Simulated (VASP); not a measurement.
# Mg5Sc (P-62m) in VASP: further runs

Mg5Sc is run at these levels: PBEsol; tasks: single point.

Program: VASP 6.6.1. These are calculated values, not measurements. Logs are shortened: lines on timing, memory, paths and dates and some standing lists are left out, and cuts for length are marked.

### Step 1. The cell of the first run

The structure is hexagonal, space group P-62m (No. 189). The conventional cell has a = 5.609 Å, b = 5.609 Å, c = 5.140 Å, α = 90.00°, β = 90.00°, γ = 120.00°. Mg (site symmetry m2m) has 10 Mg at 3.16 to 3.33 Å and 2 Sc at 3.21 Å within 4.2 Å. Mg (site symmetry -6) has 9 Mg at 3.16 to 3.24 Å and 3 Sc at 3.24 Å within 4.2 Å. Sc (site symmetry -62m) has 12 Mg at 3.21 to 3.24 Å within 4.2 Å.

### Step 2. Single point, PBEsol

INCAR

```
  PREC = Accurate
  ENCUT = 520
  EDIFF = 1E-7
  ISMEAR = 1
  SIGMA = 0.05
  LREAL = False
  LASPH = True
  NELM = 80
  ALGO = Normal
  ISIF = 2
  LWAVE = False
  LCHARG = False
  GGA = PS
  NBANDS = 20
```

KPOINTS

```
Automatic mesh
0
Gamma
  5 5 5
```

POSCAR

```
Mg5Sc
1.0
    5.6088906648      0.0000000000      0.0000000000
   -2.8044458357      4.8574417790      0.0000000000
    0.0000000000      0.0000000000      5.1397138861
Mg Sc
5 1
Direct
    0.0000000000      0.6575430000      0.0000000000
    0.3333333333      0.6666666667      0.5000000000
    0.6575430000      0.0000000000      0.0000000000
    0.6666666667      0.3333333333      0.5000000000
    0.3424570000      0.3424570000      0.0000000000
    0.0000000000      0.0000000000      0.5000000000
```

Potentials or basis: VASP PAW PBE potentials, release 64 (Mg, Sc_sv).

The run is started by

```bash
$ cat potpaw_PBE.64/Mg/POTCAR potpaw_PBE.64/Sc_sv/POTCAR > POTCAR
$ mpirun -np 1 vasp_std > vasp.out
```

OUTCAR:

```text
PREC = Accurate
   ENCUT = 520
   EDIFF = 1E-7
   ISMEAR = 1
   LREAL = False
   LASPH = True
   NELM = 80
   ISIF = 2
   GGA = PS

 ion  position               nearest neighbor table
   1  0.000  0.658  0.000-   4 3.16   4 3.16   2 3.16   2 3.16   3 3.19   5 3.19   3 3.19   5 3.19
                             6 3.21   6 3.21   5 3.33   3 3.33
   2  0.333  0.667  0.500-   3 3.16   3 3.16   1 3.16   1 3.16   5 3.16   5 3.16   4 3.24   6 3.24
                             4 3.24   6 3.24   6 3.24   4 3.24
   3  0.658  0.000  0.000-   2 3.16   2 3.16   4 3.16   4 3.16   1 3.19   1 3.19   5 3.19   5 3.19
                             6 3.21   6 3.21   5 3.33   1 3.33
   4  0.667  0.333  0.500-   1 3.16   1 3.16   5 3.16   5 3.16   3 3.16   3 3.16   2 3.24   6 3.24
                             2 3.24   6 3.24   6 3.24   2 3.24
   5  0.342  0.342  0.000-   4 3.16   4 3.16   2 3.16   2 3.16   1 3.19   3 3.19   1 3.19   3 3.19
                             6 3.21   6 3.21   3 3.33   1 3.33
   6  0.000  0.000  0.500-   5 3.21   5 3.21   3 3.21   3 3.21   1 3.21   1 3.21   4 3.24   2 3.24
                             4 3.24   2 3.24   2 3.24   4 3.24

  LATTYP: Found a hexagonal cell.
 ALAT       =     5.6088906648
 C/A-ratio  =     0.9163512347

  Lattice vectors:

 A1 = (   5.6088906648,   0.0000000000,   0.0000000000)
 A2 = (  -2.8044458357,   4.8574417790,   0.0000000000)
 A3 = (   0.0000000000,   0.0000000000,   5.1397138861)

Analysis of symmetry for initial positions (statically):
=====================================================================
 Subroutine PRICEL returns:
 Original cell was already a primitive cell.

 Routine SETGRP: Setting up the symmetry group for a
 hexagonal supercell.

 Subroutine GETGRP returns: Found 12 space group operations
 (whereof 12 operations were pure point group operations)
 out of a pool of 24 trial point group operations.

The static configuration has the point symmetry D_3h.

Analysis of symmetry for dynamics (positions and initial velocities):
=====================================================================
 Subroutine PRICEL returns:
 Original cell was already a primitive cell.

 Routine SETGRP: Setting up the symmetry group for a
 hexagonal supercell.

 Subroutine GETGRP returns: Found 12 space group operations
 (whereof 12 operations were pure point group operations)
 out of a pool of 24 trial point group operations.

The dynamic configuration has the point symmetry D_3h.

 Subroutine INISYM returns: Found 12 space group operations
 (whereof 12 operations are pure point group operations),
 and found     1 'primitive' translations

----------------------------------------------------------------------------------------

                                     Primitive cell

  volume of cell :     140.0308

  direct lattice vectors                    reciprocal lattice vectors
     5.608890665  0.000000000  0.000000000     0.178288375  0.102934860  0.000000000
    -2.804445836  4.857441779  0.000000000     0.000000000  0.205869683  0.000000000
     0.000000000  0.000000000  5.139713886     0.000000000  0.000000000  0.194563359

  length of vectors
     5.608890665  5.608890896  5.139713886     0.205869692  0.205869683  0.194563359

  position of ions in fractional coordinates (direct lattice)
     0.000000000  0.657543000  0.000000000
     0.333333333  0.666666667  0.500000000
     0.657543000  0.000000000  0.000000000
     0.666666667  0.333333333  0.500000000
     0.342457000  0.342457000  0.000000000
     0.000000000  0.000000000  0.500000000

  ion indices of the primitive-cell ions
   primitive index   ion index
                 1           1
                 2           2
                 3           3
                 4           4
                 5           5
                 6           6

----------------------------------------------------------------------------------------

 KPOINTS: Automatic mesh

Automatic generation of k-mesh.
 Grid dimensions read from file:
 generate k-points for:    5    5    5

 Generating k-lattice:

  Cartesian coordinates                     Fractional coordinates (reciprocal lattice)
     0.035657675  0.020586972  0.000000000     0.200000000  0.000000000  0.000000000
     0.000000000  0.041173937  0.000000000     0.000000000  0.200000000  0.000000000
     0.000000000  0.000000000  0.038912672     0.000000000  0.000000000  0.200000000

  Length of vectors
     0.041173938  0.041173937  0.038912672

  Shift w.r.t. Gamma in fractional coordinates (k-lattice)
     0.000000000  0.000000000  0.000000000

 Subroutine IBZKPT returns following result:
 ===========================================

 Found     15 irreducible k-points:

 Following reciprocal coordinates:
            Coordinates               Weight
  0.000000  0.000000  0.000000      1.000000
  0.200000  0.000000  0.000000      6.000000
  0.400000  0.000000  0.000000      6.000000
  0.200000  0.200000  0.000000      6.000000
  0.400000  0.200000  0.000000      6.000000
  0.000000  0.000000  0.200000      2.000000
  0.200000  0.000000  0.200000     12.000000
  0.400000  0.000000  0.200000     12.000000
  0.200000  0.200000  0.200000     12.000000
  0.400000  0.200000  0.200000     12.000000
  0.000000  0.000000  0.400000      2.000000
  0.200000  0.000000  0.400000     12.000000
  0.400000  0.000000  0.400000     12.000000
  0.200000  0.200000  0.400000     12.000000
  0.400000  0.200000  0.400000     12.000000
   k-points           NKPTS =     15   k-points in BZ     NKDIM =     15   number of bands    NBANDS=     20
   number of dos      NEDOS =    301   number of ions     NIONS =      6
   total plane-waves  NPLWV =  70560
   dimension x,y,z NGX =    42 NGY =   42 NGZ =   40
   dimension x,y,z NGXF=    84 NGYF=   84 NGZF=   80
   ions per type =               5   1
   NGX,Y,Z   is equivalent  to a cutoff of  12.45, 12.45, 12.94 a.u.
   NGXF,Y,Z  is equivalent  to a cutoff of  24.90, 24.90, 25.88 a.u.
 SYSTEM =  unknown system
   PREC   = accura    normal or accurate (medium, high low for compatibility)
   ISTART =      0    job   : 0-new  1-cont  2-samecut
   ICHARG =      2    charge: 1-file 2-atom 10-const
   ISPIN  =      1    spin polarized calculation?
   LNONCOLLINEAR =      F non collinear calculations
   LSORBIT =      F    spin-orbit coupling
   LASPH  =      T    aspherical Exc in radial PAW
   ENCUT  =  520.0 eV  38.22 Ry    6.18 a.u.  10.43 10.43  9.56*2*pi/ulx,y,z
   NELM   =     80;   NELMIN=  2; NELMDL= -5     # of ELM steps
   EDIFF  = 0.1E-06   stopping-criterion for ELM
   LREAL  =      F    real-space projection
   EDIFFG = 0.1E-05   stopping-criterion for IOM
   NSW    =      0    number of steps for IOM
   IBRION =     -1    ionic relax: 0-MD 1-quasi-New 2-CG
   NFREE  =      0    steps in history (QN), initial steepest desc. (CG)
   ISIF   =      2    stress and relaxation
   ISYM   =      2    0-nonsym 1-usesym 2-fastsym
   POTIM  = 0.5000    time-step for ionic-motion
   TEBEG  =    0.0;   TEEND  =   0.0 temperature during run
   PSTRESS=    0.0 pullay stress
   NELECT =      21.0000    total number of electrons
   NUPDOWN=      -1.0000    fix difference up-down
   EMIN   =  10.00;   EMAX   =-10.00  energy-range for DOS
   EFERMI =   0.00;   METHOD = LEGACY
   ISMEAR =     1;   SIGMA  =   0.05  broadening in eV -4-tet -1-fermi 0-gaus
   EFERMI_NEDOS =   21; number of points for ismear=-14 and -15
   IALGO  =     38    algorithm
   IMIX   =      4    mixing-type and parameters
     AMIX     =   0.40;   BMIX     =  1.00
     AMIX_MAG =   1.60;   BMIX_MAG =  1.00
  volume/ion in A,a.u.               =      23.34       157.50
  Fermi-wavevector in a.u.,A,eV,Ry     =   0.869775  1.643636 10.292916  0.756508
  Thomas-Fermi vector in A             =   1.988645
   LORBIT       =      0    0 simple, 1 ext, 2 COOP (PROOUT), +10 PAW based schemes
   GGA     = PS    functional components
   LHFCALC =     F    Hartree Fock is set to
   AEXX    =    0.0000 exact exchange contribution
   IVDW    =     0    specifies the selected vdW correction
   LEPSILON=     F    determine dielectric tensor
   LRPA    =     F    only Hartree local field effects (RPA)
 non-spin polarized calculation
 Methfessel and Paxton  Order N= 1 SIGMA  =   0.05
  energy-cutoff  :      520.00
  volume of cell :      140.03
 maximum number of plane-waves:      3811
 NGX is ok and might be reduce to    42
   NGX = 21   NGY = 21   NGZ = 19

 number of electron      20.9999997 magnetization

 Free energy of the ion-electron system (eV)
  ---------------------------------------------------
  ext. energy  EPLUGINS =         0.00000000
  ---------------------------------------------------
  free energy    TOTEN  =       -15.11221681 eV

  energy without entropy =      -15.11362193  energy(sigma->0) =      -15.11268518

 E-fermi :   2.7967     XC(G=0):  -8.7784

 val. band max:        2.7580703380   @ k =   0.2000   0.2000   0.0000
 cond. band min:       2.8385159582   @ k =   0.2000   0.0000   0.2000
 fundamental gap:      0.0804456202
 Fermi energy:         2.7966619361

 k-point     1 :       0.0000    0.0000    0.0000
  band No.  band energies     occupation
      1     -47.1749      2.00000
      2     -25.8930      2.00000
      3     -25.8905      2.00000
      4     -25.8905      2.00000
      5      -3.8967      2.00000
      6       1.1090      2.00000
[... 12 lines left out ...]
     19       6.8454      0.00000
     20       7.1655      0.00000

 k-point     2 :       0.2000    0.0000    0.0000
  band No.  band energies     occupation
      1     -47.1749      2.00000
      2     -25.8930      2.00000
      3     -25.8907      2.00000
      4     -25.8905      2.00000
      5      -3.6359      2.00000
      6      -0.0095      2.00000
[... 12 lines left out ...]
     19       6.3856      0.00000
     20       6.9597      0.00000

 k-point     3 :       0.4000    0.0000    0.0000
  band No.  band energies     occupation
      1     -47.1749      2.00000
      2     -25.8929      2.00000
      3     -25.8910      2.00000
      4     -25.8906      2.00000
      5      -2.8694      2.00000
      6      -1.6122      2.00000
[... 12 lines left out ...]
     19       6.3976      0.00000
     20       6.5466      0.00000

 k-point     4 :       0.2000    0.2000    0.0000
  band No.  band energies     occupation
      1     -47.1749      2.00000
      2     -25.8929      2.00000
      3     -25.8909      2.00000
      4     -25.8906      2.00000
      5      -3.1217      2.00000
      6      -0.8290      2.00000
[... 12 lines left out ...]
     19       6.0819      0.00000
     20       6.6835      0.00000

 k-point     5 :       0.4000    0.2000    0.0000
  band No.  band energies     occupation
      1     -47.1749      2.00000
      2     -25.8929      2.00000
      3     -25.8910      2.00000
      4     -25.8907      2.00000
      5      -2.2197      2.00000
      6      -2.0119      2.00000
[... 12 lines left out ...]
     19       5.9121      0.00000
     20       6.3497      0.00000
[... 146 lines left out ...]
      6      -1.5881      2.00000
[... 12 lines left out ...]
     19       6.5009      0.00000
     20       6.7124      0.00000

 k-point    13 :       0.4000    0.0000    0.4000
  band No.  band energies     occupation
      1     -47.1749      2.00000
      2     -25.8941      2.00000
      3     -25.8909      2.00000
      4     -25.8905      2.00000
      5      -1.9910      2.00000
      6      -0.8789      2.00000
[... 12 lines left out ...]
     19       7.3815      0.00000
     20       7.7970      0.00000

 k-point    14 :       0.2000    0.2000    0.4000
  band No.  band energies     occupation
      1     -47.1749      2.00000
      2     -25.8941      2.00000
      3     -25.8908      2.00000
      4     -25.8905      2.00000
      5      -2.2307      2.00000
      6      -1.1048      2.00000
[... 12 lines left out ...]
     19       6.2874      0.00000
     20       7.8154      0.00000

 k-point    15 :       0.4000    0.2000    0.4000
  band No.  band energies     occupation
      1     -47.1749      2.00000
      2     -25.8941      2.00000
      3     -25.8909      2.00000
      4     -25.8906      2.00000
      5      -1.3984      2.00000
      6      -1.1197      2.00000
[... 12 lines left out ...]
     19       6.9402      0.00000
     20       7.5749      0.00000

------------------------ aborting loop because EDIFF is reached ----------------------------------------

  FORCE on cell =-STRESS in cart. coord.  units (eV):
  Direction    XX          YY          ZZ          XY          YZ          ZX
  --------------------------------------------------------------------------------------
  -------------------------------------------------------------------------------------
  Total       -1.1543079     -1.1543079     -0.8652085      0.0000001     -0.0000000     -0.0000000
  in kB      -13.2071387    -13.2071386     -9.8993760      0.0000014     -0.0000000     -0.0000000
  external PRESSURE =     -12.1045511 kB  Pullay stress =       0.0000000 kB

 VOLUME and BASIS-vectors are now :
 -----------------------------------------------------------------------------
  energy-cutoff  :      520.00
  volume of cell :      140.03
      direct lattice vectors                 reciprocal lattice vectors
     5.608890665  0.000000000  0.000000000     0.178288375  0.102934860  0.000000000
    -2.804445836  4.857441779  0.000000000     0.000000000  0.205869683  0.000000000
     0.000000000  0.000000000  5.139713886     0.000000000  0.000000000  0.194563359

 POSITION                                       TOTAL-FORCE (eV/Angst)
 -----------------------------------------------------------------------------------
     -1.84404      3.19398      0.00000        -0.016790      0.029081      0.000000
     -0.00000      3.23829      2.56986         0.000000      0.000000      0.000000
      3.68809      0.00000      0.00000         0.033579     -0.000000      0.000000
      2.80445      1.61915      2.56986         0.000000      0.000000      0.000000
      0.96040      1.66346      0.00000        -0.016790     -0.029081      0.000000
      0.00000      0.00000      2.56986         0.000000      0.000000      0.000000
 -----------------------------------------------------------------------------------
    total drift:                               -0.000000     -0.000000      0.000000

  FREE ENERGIE OF THE ION-ELECTRON SYSTEM (eV)
  ---------------------------------------------------
  free  energy   TOTEN  =       -15.1122168059 eV

  energy  without entropy=      -15.1136219259  energy(sigma->0) =      -15.11268518
```

It took 68 s on 1 thread of AMD EPYC 7R43 (Zen 3), shared host; peak memory 0.23 GiB.

What came out:

```yaml
Free_energy: -15.1122 eV
Pressure: -1.2 GPa
Largest_force: 0.034 eV/Å
Band_gap_on_the_k_mesh: zero (an odd number of electrons rules out a gap without spin polarisation)
```

Forces in eV/Å, atoms in the order of the input:
```
Mg  -0.017  0.029  0.000
Mg   0.000  0.000  0.000
Mg   0.034  0.000  0.000
Mg   0.000  0.000  0.000
Mg  -0.017 -0.029  0.000
Sc   0.000  0.000  0.000
```

Stress tensor (GPa, compression positive):
```
-1.32  0.00  0.00
 0.00 -1.32  0.00
 0.00  0.00 -0.99
```

Caveat: the PAW data sets were made with another functional, which shifts forces and pressure a little.

### Step 3. Single point, PBEsol

This run uses another cell than the first one, of 23.80 Å³/atom.

INCAR

```
ALGO = Normal ; EDIFF = 1E-6
ENCUT = 520 ; GGA = PS
ISIF = 2 ; ISMEAR = 1
LASPH = T ; LCHARG = F
LREAL = F ; LWAVE = F
NBANDS = 20 ; NELM = 100
PREC = Accurate ; SIGMA = 0.05
```

KPOINTS

```
k-points
0
Gamma
  5 5 5
```

Changes to POSCAR since step 2:

```diff
@@ -2,5 +2,5 @@
 1.0
-    5.6088906648      0.0000000000      0.0000000000
-   -2.8044458357      4.8574417790      0.0000000000
-    0.0000000000      0.0000000000      5.1397138861
+    5.6453130533      0.0000000000      0.0000000000
+   -2.8226570332      4.8889844926      0.0000000000
+    0.0000000000      0.0000000000      5.1730895868
 Mg Sc
```

Potentials or basis: VASP PAW PBE potentials, release 64 (Mg, Sc_sv).

The run is started by

```bash
$ cat potpaw_PBE.64/Mg/POTCAR potpaw_PBE.64/Sc_sv/POTCAR > POTCAR
$ mpirun -np 1 vasp_std > vasp.out
```

Run time: 100 s. Hardware: 1 thread of AMD EPYC 7R43 (Zen 3), shared host; peak memory 0.23 GiB.

The run converged. Its results:

| Property | Result |
| --- | --- |
| Free energy | -15.0856 eV |
| Pressure | -1.9 GPa |
| Largest force | 0.039 eV/Å |
| Band gap on the k mesh | zero (an odd number of electrons rules out a gap without spin polarisation) |

Forces on the atoms (eV/Å):
```
Mg  -0.019  0.034  0.000
Mg   0.000  0.000  0.000
Mg   0.039  0.000  0.000
Mg   0.000  0.000  0.000
Mg  -0.019 -0.034  0.000
Sc   0.000  0.000  0.000
```

Stress tensor (GPa, compression positive):
```
-2.00  0.00  0.00
 0.00 -2.00  0.00
 0.00  0.00 -1.71
```

Levels at points of the mesh, in eV from the Fermi level:
```csv
k point,band 6,band 7,band 8,band 9,band 10,band 11,band 12,band 13,band 14,band 15
"(0.00, 0.00, 0.00)",-1.67,-1.33,-1.33,-1.30,-0.77,-0.24,-0.24,-0.06,0.63,0.63
```

Caveat: the PAW data sets were made with another functional, which shifts forces and pressure a little.

### Step 4. Single point, PBEsol

This run uses another cell than the first one, of 24.25 Å³/atom.

INCAR

```
PREC = Accurate
ENCUT = 520
EDIFF = 1E-6
ISMEAR = 1
SIGMA = 0.05
LREAL = F
LASPH = T
NELM = 100
ALGO = Normal
ISIF = 2
LWAVE = F
LCHARG = F
GGA = PS
NBANDS = 20
```

KPOINTS

```
regular mesh
0
Gamma
  5 5 5
```

Changes to POSCAR since step 3:

```diff
@@ -2,5 +2,5 @@
 1.0
-    5.6453130533      0.0000000000      0.0000000000
-   -2.8226570332      4.8889844926      0.0000000000
-    0.0000000000      0.0000000000      5.1730895868
+    5.6812714308      0.0000000000      0.0000000000
+   -2.8406362252      4.9201253608      0.0000000000
+    0.0000000000      0.0000000000      5.2060400904
 Mg Sc
```

The run is started by

```bash
$ cat potpaw_PBE.64/Mg/POTCAR potpaw_PBE.64/Sc_sv/POTCAR > POTCAR
$ mpirun -np 1 vasp_std > vasp.out
```

Wall time 71 s (1 thread of AMD EPYC 7R43 (Zen 3), shared host); peak memory 0.23 GiB.

It converged, with:

* Free energy: -15.0476 eV
* Pressure: -2.5 GPa
* Largest force: 0.044 eV/Å
* Band gap on the k mesh: zero (an odd number of electrons rules out a gap without spin polarisation)

Forces in eV/Å, atoms in the order of the input:
```
Mg  -0.022  0.038  0.000
Mg   0.000  0.000  0.000
Mg   0.044  0.000  0.000
Mg   0.000  0.000  0.000
Mg  -0.022 -0.038  0.000
Sc   0.000  0.000  0.000
```

Stress tensor (GPa, compression positive):
```
-2.62  0.00  0.00
 0.00 -2.62  0.00
 0.00  0.00 -2.38
```

Levels at points of the mesh, in eV from the Fermi level:
| k point | band 6 | band 7 | band 8 | band 9 | band 10 | band 11 | band 12 | band 13 | band 14 | band 15 |
| --- | --- | --- | --- | --- | --- | --- | --- | --- | --- | --- |
| (0.00, 0.00, 0.00) | -1.65 | -1.30 | -1.30 | -1.28 | -0.77 | -0.24 | -0.24 | -0.07 | 0.62 | 0.62 |

Caveat: the PAW data sets were made with another functional, which shifts forces and pressure a little.

### Step 5. The runs side by side

| cell | gap on the mesh (eV) | pressure (GPa) | largest force (eV/Å) |
| --- | --- | --- | --- |
| a = 5.609, b = 5.609, c = 5.140 Å, angles 90.0, 90.0, 120.0°, 6 atoms | none | -1.2 | 0.03 |
| a = 5.645, b = 5.645, c = 5.173 Å, angles 90.0, 90.0, 120.0°, 6 atoms | none | -1.9 | 0.04 |
| a = 5.681, b = 5.681, c = 5.206 Å, angles 90.0, 90.0, 120.0°, 6 atoms | none | -2.5 | 0.04 |

Alike in all rows: task single point; level PBEsol; potentials or basis VASP PAW PBE potentials, release 64 (Mg, Sc_sv); no spin polarisation; k mesh 5 × 5 × 5; cutoff (eV) 520; smearing methfessel-paxton 0.05 eV.

Caveats: the PAW data sets were made with another functional, which shifts forces and pressure a little.

Total energies depend on the potentials used, so only differences within one code and one set of settings carry meaning.
